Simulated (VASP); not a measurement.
# Lattice of Co2Si across functionals and dispersion corrections, part 5 of 6

Which functional gives the lattice of Co2Si as experiment finds it, and is a dearer one worth its cost? The start is a cell from a database of measured crystal structures.

VASP 6.6.1, plane waves and PAW; the level of theory is named at each step.

Still holding for the runs below: The magnetic state follows from one typed start and may not be the lowest.

So far. Step 4 (Relaxation with PBE): It ends at 10.63 Å³/atom, -2.4 % from the start, with -0.10 GPa left. The conventional cell has a = 4.883, b = 3.711 and c = 7.040 Å. Against its usual tendency, PBE gives a cell smaller than the listed one. The largest moment is 0.40 μB. Step 5 (Relaxation with r2SCAN): It ends at 10.45 Å³/atom, -4.1 % from the start, with -0.09 GPa left. The conventional cell has a = 4.855, b = 3.706 and c = 6.968 Å. The largest moment is 1.05 μB.

## 6. Relaxation with PBE + D3(BJ)

This step: PBE with D3(BJ), spin-polarised from a ferromagnetic start; plane waves and PAW (Co, Si) (VASP 6.6.1).

A dispersion term adds the long-range attraction that semilocal functionals lack. D3 with Becke-Johnson damping keeps a finite attraction at short range.

INCAR

```
SYSTEM = Co2Si
PREC = Accurate
ENCUT = 520
EDIFF = 1E-06
NELM = 100
ISMEAR = -1
SIGMA = 0.05
LREAL = .FALSE.
ALGO = Normal
GGA = PE
IVDW = 12
NBANDS = 72
ISPIN = 2
MAGMOM = 2 2 2 2 2 2 2 2 0 0 0 0
LASPH = .TRUE.
LMAXMIX = 4
LORBIT = 11
LWAVE = .FALSE.
LCHARG = .FALSE.
KPAR = 8
IBRION = 2
NSW = 60
ISIF = 3
EDIFFG = -0.01
```

POSCAR

```
Co2Si
1.0
    4.9180000000      0.0000000000      0.0000000000
    0.0000000000      3.7380000000      0.0000000000
    0.0000000000      0.0000000000      7.1090000000
Co Si
8 4
Direct
    0.9620000000      0.7500000000      0.2180000000
    0.0380000000      0.2500000000      0.7820000000
    0.5380000000      0.2500000000      0.7180000000
    0.4620000000      0.7500000000      0.2820000000
    0.8260000000      0.7500000000      0.5620000000
    0.1740000000      0.2500000000      0.4380000000
    0.6740000000      0.2500000000      0.0620000000
    0.3260000000      0.7500000000      0.9380000000
    0.2980000000      0.7500000000      0.6110000000
    0.7020000000      0.2500000000      0.3890000000
    0.2020000000      0.2500000000      0.1110000000
    0.7980000000      0.7500000000      0.8890000000
```

KPOINTS

```
Automatic mesh
0
Gamma
6 7 4
0 0 0
```

The projector-augmented-wave data sets are Co and Si (PBE family, release 64).

The run is started by

```sh
mpirun -np 8 vasp_std
```

Log:

```text
[... set-up lines as in an earlier step ...]
 entering main loop
       N       E                     dE             d eps       ncg     rms          rms(c)
[... 21 cycles as in an earlier step ...]
   1 F= -.88985110E+02 E0= -.88936699E+02  d E =-.889851E+02  mag=     2.9893
[... from here on, the cycles between the ionic steps are left out ...]
   2 F= -.88836050E+02 E0= -.88795840E+02  d E =0.149060E+00  mag=     1.3823
   3 F= -.89281043E+02 E0= -.89238884E+02  d E =-.295933E+00  mag=     1.9217
   4 F= -.89281102E+02 E0= -.89239017E+02  d E =-.295992E+00  mag=     1.9112
   5 F= -.89280742E+02 E0= -.89238771E+02  d E =-.295632E+00  mag=     1.8945
   6 F= -.89290092E+02 E0= -.89248544E+02  d E =-.934957E-02  mag=     1.8463
   7 F= -.89293480E+02 E0= -.89252352E+02  d E =-.127373E-01  mag=     1.7947
   8 F= -.89298393E+02 E0= -.89257302E+02  d E =-.491309E-02  mag=     1.8275
   9 F= -.89298418E+02 E0= -.89257327E+02  d E =-.493826E-02  mag=     1.8269
  10 F= -.89301139E+02 E0= -.89260458E+02  d E =-.272158E-02  mag=     1.8100
  11 F= -.89301210E+02 E0= -.89260473E+02  d E =-.279174E-02  mag=     1.8131
  12 F= -.89302244E+02 E0= -.89261505E+02  d E =-.103420E-02  mag=     1.8264
  13 F= -.89302379E+02 E0= -.89261636E+02  d E =-.116949E-02  mag=     1.8341
  14 F= -.89302487E+02 E0= -.89261702E+02  d E =-.107601E-03  mag=     1.8387
  15 F= -.89302491E+02 E0= -.89261707E+02  d E =-.111721E-03  mag=     1.8382
  16 F= -.89302537E+02 E0= -.89261785E+02  d E =-.465951E-04  mag=     1.8330
 trial-energy change:   -0.000047  1 .order   -0.000059   -0.000121    0.000004
 step:   0.4272(harm=  0.4427)  dis= 0.00088  next Energy=   -89.302538 (dE=-0.467E-04)
 reached required accuracy - stopping structural energy minimisation
```

It took 14 min on 8 MPI ranks of Intel Xeon 6975P-C (Granite Rapids), shared host; peak memory 6 GiB; 88 min of CPU time.

From OUTCAR (step 6):

```text
 Edisp (eV)   -5.91725

 Edisp (eV)   -5.92007

  Total      -0.04688     0.00126    -0.05162     0.00000     0.00000     0.00000
  in kB      -0.60903     0.01640    -0.67056     0.00000     0.00000     0.00000
  external pressure =       -0.42 kB  Pullay stress =        0.00 kB

 POSITION                                       TOTAL-FORCE (eV/Angst)
 -----------------------------------------------------------------------------------
      4.62950      2.75610      1.52545        -0.003474     -0.000000      0.006987
      0.18376      0.91870      5.44708         0.003474      0.000000     -0.006987
      2.59039      0.91870      5.01172         0.003474      0.000000      0.006987
      2.22287      2.75610      1.96081        -0.003474     -0.000000     -0.006987
      3.97879      2.75610      3.94106         0.003554      0.000000      0.002154
      0.83448      0.91870      3.03148        -0.003554     -0.000000     -0.002154
      3.24111      0.91870      0.45479        -0.003554     -0.000000      0.002154
      1.57215      2.75610      6.51775         0.003554      0.000000     -0.002154
      1.44503      2.75610      4.21824        -0.000163     -0.000000      0.001646
      3.36824      0.91870      2.75430         0.000163      0.000000     -0.001646
      0.96161      0.91870      0.73197         0.000163      0.000000      0.001646
      3.85166      2.75610      6.24057        -0.000163     -0.000000     -0.001646
 -----------------------------------------------------------------------------------
    total drift:                                0.000000      0.000000     -0.000000

  FREE ENERGIE OF THE ION-ELECTRON SYSTEM (eV)
  ---------------------------------------------------
  free  energy   TOTEN  =       -89.3025374100 eV

  energy  without entropy=      -89.2210316730  energy(sigma->0) =      -89.26178454

 magnetization (x)
# of ion       s       p       d       tot
------------------------------------------
    1       -0.001  -0.006   0.324   0.317
    2       -0.001  -0.006   0.324   0.317
    3       -0.001  -0.006   0.324   0.317
    4       -0.001  -0.006   0.324   0.317
    5       -0.003  -0.009   0.191   0.179
    6       -0.003  -0.009   0.191   0.179
    7       -0.003  -0.009   0.191   0.179
    8       -0.003  -0.009   0.191   0.179
    9       -0.002  -0.011   0.000  -0.014
   10       -0.002  -0.011   0.000  -0.014
   11       -0.002  -0.011   0.000  -0.014
   12       -0.002  -0.011   0.000  -0.014
--------------------------------------------------
tot         -0.023  -0.106   2.060   1.931

[... 2 parts as in an earlier step ...]

[... 2 further parts left out ...]
[key lines of the parts left out:]
E-fermi :  12.1062
```

Dispersion corrections of this kind ignore metallic screening and tend to overbind metals.

Spin moment in the PAW sphere by atom:

```
atom  spin moment in the PAW sphere (μB)
 Co1                               0.317
 Co2                               0.317
 Co3                               0.317
 Co4                               0.317
 Co5                               0.179
 Co6                               0.179
 Co7                               0.179
 Co8                               0.179
 Si9                              -0.014
Si10                              -0.014
Si11                              -0.014
Si12                              -0.014
```

It ends at 10.28 Å³/atom, -5.6 % from the start, with -0.04 GPa left. The conventional cell has a = 4.813, b = 3.675 and c = 6.973 Å. The largest moment is 0.32 μB. Against plain PBE, the dispersion term moves a by -1.4 %, b by -1.0 % and c by -1.0 %.

## 7. Relaxation with r2SCAN + rVV10

This step: r2SCAN with rVV10, spin-polarised from a ferromagnetic start; plane waves and PAW (Co, Si) (VASP 6.6.1).

LUSE_VDW switches on a nonlocal correlation term for dispersion.

INCAR, as its differences from that of step 6:

```diff
@@ -9,4 +9,8 @@
 ALGO = Normal
-GGA = PE
-IVDW = 12
+METAGGA = R2SCAN
+LUSE_VDW = .TRUE.
+IVDW_NL = 2
+BPARAM = 11.95
+CPARAM = 0.0093
+LASPH = .TRUE.
 NBANDS = 72
@@ -14,3 +18,2 @@
 MAGMOM = 2 2 2 2 2 2 2 2 0 0 0 0
-LASPH = .TRUE.
 LMAXMIX = 4
```

POSCAR is that of step 6.

KPOINTS is that of step 6.

The run is started by

```sh
mpirun -np 8 vasp_std
```

Log:

```text
[banner, memory and clock lines left out]
running    8 mpi-ranks, on    1 nodes
[...]
[... a notice as in an earlier step ...]

|                                                                             |
|               ----> ADVICE to this user running VASP <----                  |
|                                                                             |
|     You have switched on vdW-DFT.                                           |
|     This routine was written and supplied by Jiri Klimes. We recommend      |
|     that you carefully read and cite the following publications:            |
|       J. Klimes, D.R. Bowler, A. Michelides                                 |
|          J. Phys.: Cond Matt. 22 022201 (2010)                              |
|       J. Klimes, D.R. Bowler, A. Michelides                                 |
|          Phys. Rev. B. 83, 195131 (2011)                                    |
|     and references therein.                                                 |
[...]
2 F= -.14293770E+03 E0= -.14291045E+03  d E =0.921083E-01  mag=     5.4407
   3 F= -.14324801E+03 E0= -.14322236E+03  d E =-.218204E+00  mag=     5.9725
   4 F= -.14324803E+03 E0= -.14322239E+03  d E =-.218226E+00  mag=     5.9655
   5 F= -.14325997E+03 E0= -.14323490E+03  d E =-.119335E-01  mag=     5.9885
   6 F= -.14326065E+03 E0= -.14323574E+03  d E =-.126196E-01  mag=     5.9951
   7 F= -.14326424E+03 E0= -.14323937E+03  d E =-.358524E-02  mag=     6.0051
   8 F= -.14326566E+03 E0= -.14324087E+03  d E =-.500202E-02  mag=     6.0215
   9 F= -.14326699E+03 E0= -.14324225E+03  d E =-.133543E-02  mag=     6.0115
  10 F= -.14326933E+03 E0= -.14324474E+03  d E =-.367613E-02  mag=     5.9805
  11 F= -.14326957E+03 E0= -.14324506E+03  d E =-.391170E-02  mag=     5.9666
  12 F= -.14327066E+03 E0= -.14324618E+03  d E =-.109193E-02  mag=     5.9610
  13 F= -.14327167E+03 E0= -.14324726E+03  d E =-.210338E-02  mag=     5.9474
  14 F= -.14327186E+03 E0= -.14324745E+03  d E =-.190644E-03  mag=     5.9525
  15 F= -.14327190E+03 E0= -.14324750E+03  d E =-.230836E-03  mag=     5.9584
  16 F= -.14327199E+03 E0= -.14324760E+03  d E =-.884579E-04  mag=     5.9575
  17 F= -.14327203E+03 E0= -.14324765E+03  d E =-.130054E-03  mag=     5.9553
[...]
reached required accuracy - stopping structural energy minimisation
```

Wall time 48 min (8 MPI ranks); peak memory 7.9 GiB; 5.7 h of CPU time.

Parts of OUTCAR (step 7):

```text
  Total       -0.0208524      0.0251379     -0.0533481     -0.0000000      0.0000000      0.0000000
  in kB       -0.2681919      0.3233098     -0.6861338     -0.0000000      0.0000000      0.0000000
  external PRESSURE =      -0.2103386 kB  Pullay stress =       0.0000000 kB

 POSITION                                       TOTAL-FORCE (eV/Angst)
 -----------------------------------------------------------------------------------
      4.66609      2.77463      1.54027        -0.000289      0.000000      0.004894
      0.17347      0.92488      5.41751         0.000289     -0.000000     -0.004894
      2.59325      0.92488      5.01916         0.000289     -0.000000      0.004894
      2.24631      2.77463      1.93862        -0.000289      0.000000     -0.004894
      4.00199      2.77463      3.91933        -0.000540      0.000000     -0.000545
      0.83757      0.92488      3.03845         0.000540     -0.000000      0.000545
      3.25736      0.92488      0.44044         0.000540     -0.000000     -0.000545
      1.58221      2.77463      6.51734        -0.000540      0.000000      0.000545
      1.44778      2.77463      4.20410        -0.001789      0.000000     -0.008605
      3.39178      0.92488      2.75368         0.001789     -0.000000      0.008605
      0.97200      0.92488      0.72521         0.001789     -0.000000     -0.008605
      3.86756      2.77463      6.23257        -0.001789      0.000000      0.008605
 -----------------------------------------------------------------------------------
    total drift:                                0.000000     -0.000000      0.000000

  FREE ENERGIE OF THE ION-ELECTRON SYSTEM (eV)
  ---------------------------------------------------
  free  energy   TOTEN  =      -143.2720314912 eV

  energy  without entropy=     -143.2232778175  energy(sigma->0) =     -143.24765465

 magnetization (x)
# of ion       s       p       d       tot
------------------------------------------
    1       -0.000  -0.017   1.058   1.041
    2       -0.000  -0.017   1.058   1.041
    3       -0.000  -0.017   1.058   1.041
    4       -0.000  -0.017   1.058   1.041
    5       -0.006  -0.031   0.650   0.613
    6       -0.006  -0.031   0.650   0.613
    7       -0.006  -0.031   0.650   0.613
    8       -0.006  -0.031   0.650   0.613
    9       -0.006  -0.033   0.000  -0.038
   10       -0.006  -0.033   0.000  -0.038
   11       -0.006  -0.033   0.000  -0.038
   12       -0.006  -0.033   0.000  -0.038
--------------------------------------------------
tot         -0.049  -0.321   6.832   6.463

[... 2 parts as in an earlier step ...]

[... 2 further parts left out ...]
[key lines of the parts left out:]
E-fermi :  11.8542
```

Spin moment in the PAW sphere by atom:

```
atom  spin moment in the PAW sphere (μB)
 Co1                                1.04
 Co2                                1.04
 Co3                                1.04
 Co4                                1.04
 Co5                                0.61
 Co6                                0.61
 Co7                                0.61
 Co8                                0.61
 Si9                               -0.04
Si10                               -0.04
Si11                               -0.04
Si12                               -0.04
```

It ends at 10.38 Å³/atom, -4.7 % from the start, with -0.02 GPa left. The conventional cell has a = 4.840, b = 3.700 and c = 6.958 Å. The largest moment is 1.04 μB. Against plain r2SCAN, the dispersion term moves a by -0.3 %, b by -0.2 % and c by -0.1 %.

## 8. Relaxation with vdW-DF-cx

This step: vdW-DF-cx, spin-polarised from a ferromagnetic start; plane waves and PAW (Co, Si) (VASP 6.6.1).

vdW-DF-cx takes its exchange from the same plasmon model as its correlation.

INCAR, as its differences from that of step 7:

```diff
@@ -9,7 +9,5 @@
 ALGO = Normal
-METAGGA = R2SCAN
+GGA = CX
+AGGAC = 0
 LUSE_VDW = .TRUE.
-IVDW_NL = 2
-BPARAM = 11.95
-CPARAM = 0.0093
 LASPH = .TRUE.
```

POSCAR is that of step 7.

KPOINTS is that of step 7.

The run is started by

```sh
mpirun -np 8 vasp_std
```

Log:

```text
[banner, memory and clock lines left out]
running    8 mpi-ranks, on    1 nodes
[...]
[... a notice as in an earlier step ...]

 [... a notice as in an earlier step ...]

 [... a notice as in an earlier step ...]

 LDA part: xc-table for (Slater+PW92), standard interpolation
 POSCAR, INCAR and KPOINTS ok, starting setup
[...]
entering main loop
       N       E                     dE             d eps       ncg     rms          rms(c)
DAV:   1     0.714867098349E+03    0.71487E+03   -0.35412E+04 13824   0.151E+03
DAV:   2     0.572532352132E+01   -0.70914E+03   -0.65721E+03 13824   0.344E+02
DAV:   3    -0.694289917041E+02   -0.75154E+02   -0.64558E+02 14608   0.132E+02
DAV:   4    -0.725045093624E+02   -0.30755E+01   -0.30340E+01 16160   0.278E+01
[...]
DAV:  19    -0.619543188144E+02   -0.48573E-05   -0.10868E-05 15288   0.293E-02    0.603E-03
DAV:  20    -0.619543198829E+02   -0.10685E-05   -0.43467E-06 12696   0.115E-02    0.332E-03
DAV:  21    -0.619543201647E+02   -0.28181E-06   -0.23346E-07  7992   0.341E-03
   1 F= -.61954320E+02 E0= -.61907071E+02  d E =-.619543E+02  mag=     2.1463
[... from here on, the cycles between the ionic steps are left out ...]
   2 F= -.61806358E+02 E0= -.61761524E+02  d E =0.147962E+00  mag=     0.9859
   3 F= -.62198299E+02 E0= -.62153949E+02  d E =-.243979E+00  mag=     1.5673
   4 F= -.62207051E+02 E0= -.62162926E+02  d E =-.875205E-02  mag=     1.5464
   5 F= -.62210297E+02 E0= -.62166355E+02  d E =-.119986E-01  mag=     1.5207
   6 F= -.62215619E+02 E0= -.62171986E+02  d E =-.532160E-02  mag=     1.5107
   7 F= -.62216577E+02 E0= -.62173177E+02  d E =-.627953E-02  mag=     1.5072
   8 F= -.62217904E+02 E0= -.62174625E+02  d E =-.132698E-02  mag=     1.5384
   9 F= -.62217904E+02 E0= -.62174639E+02  d E =-.132658E-02  mag=     1.5412
  10 F= -.62218286E+02 E0= -.62175130E+02  d E =-.382687E-03  mag=     1.5360
  11 F= -.62218515E+02 E0= -.62175323E+02  d E =-.611009E-03  mag=     1.5384
  12 F= -.62218645E+02 E0= -.62175409E+02  d E =-.130685E-03  mag=     1.5389
 trial-energy change:   -0.000131  1 .order   -0.000131   -0.000224   -0.000039
 step:   1.3998(harm=  1.3998)  dis= 0.00166  next Energy=   -62.218650 (dE=-0.135E-03)
 reached required accuracy - stopping structural energy minimisation
```

Elapsed: 18 min, on 8 MPI ranks; peak memory 8.3 GiB.

Parts of OUTCAR (step 8):

```text
  Total       -0.0464527      0.0094171     -0.0004626      0.0000000      0.0000000      0.0000000
  in kB       -0.5999133      0.1216174     -0.0059742      0.0000000      0.0000000      0.0000000
  external PRESSURE =      -0.1614234 kB  Pullay stress =       0.0000000 kB

 POSITION                                       TOTAL-FORCE (eV/Angst)
 -----------------------------------------------------------------------------------
      4.63867      2.76007      1.53018         0.000428      0.000000     -0.001873
      0.18541      0.92002      5.45792        -0.000428     -0.000000      0.001873
      2.59746      0.92002      5.02424        -0.000428     -0.000000     -0.001873
      2.22663      2.76007      1.96387         0.000428      0.000000      0.001873
      3.98867      2.76007      3.95080         0.001310      0.000000     -0.001490
      0.83542      0.92002      3.03731        -0.001310     -0.000000      0.001490
      3.24746      0.92002      0.45675        -0.001310     -0.000000     -0.001490
      1.57663      2.76007      6.53136         0.001310      0.000000      0.001490
      1.44599      2.76007      4.22736         0.005459      0.000000      0.006257
      3.37810      0.92002      2.76075        -0.005459     -0.000000     -0.006257
      0.96605      0.92002      0.73330        -0.005459     -0.000000      0.006257
      3.85803      2.76007      6.25480         0.005459      0.000000     -0.006257
 -----------------------------------------------------------------------------------
    total drift:                               -0.000000     -0.000000     -0.000000

  FREE ENERGIE OF THE ION-ELECTRON SYSTEM (eV)
  ---------------------------------------------------
  free  energy   TOTEN  =       -62.2186452050 eV

  energy  without entropy=      -62.1321721172  energy(sigma->0) =      -62.17540866

 magnetization (x)
# of ion       s       p       d       tot
------------------------------------------
    1       -0.000  -0.004   0.269   0.264
    2       -0.000  -0.004   0.269   0.264
    3       -0.000  -0.004   0.269   0.264
    4       -0.000  -0.004   0.269   0.264
    5       -0.002  -0.007   0.159   0.150
    6       -0.002  -0.007   0.159   0.150
    7       -0.002  -0.007   0.159   0.150
    8       -0.002  -0.007   0.159   0.150
    9       -0.002  -0.009   0.000  -0.011
   10       -0.002  -0.009   0.000  -0.011
   11       -0.002  -0.009   0.000  -0.011
   12       -0.002  -0.009   0.000  -0.011
--------------------------------------------------
tot         -0.019  -0.081   1.711   1.610

[... 2 parts as in an earlier step ...]

[... 2 further parts left out ...]
[key lines of the parts left out:]
E-fermi :  11.9099
```

It ends at 10.34 Å³/atom, -5.1 % from the start, with -0.02 GPa left. The conventional cell has a = 4.824, b = 3.680 and c = 6.988 Å. The largest moment is 0.26 μB.

(Continued in part 6 of 6.)

[Lines on the potential files, build, host, timing and source positions are cut from VASP's logs without a mark.]

[Logs are printed without paths, hosts, clocks, repeated set-up lines and the standing remarks that a program may print on its own settings, such as how far it seeks lower states.]

[Hosts, paths, dates, database ids (printed as entryN), source tags and the programs' standing remarks are cut or masked in the printed files.]

[A measured line is paired with the nearest computed mode of its activity, which favours agreement.]

[In band tables of VASP the shares of atoms and orbitals are scaled to a sum of 1 inside the atoms' spheres.]
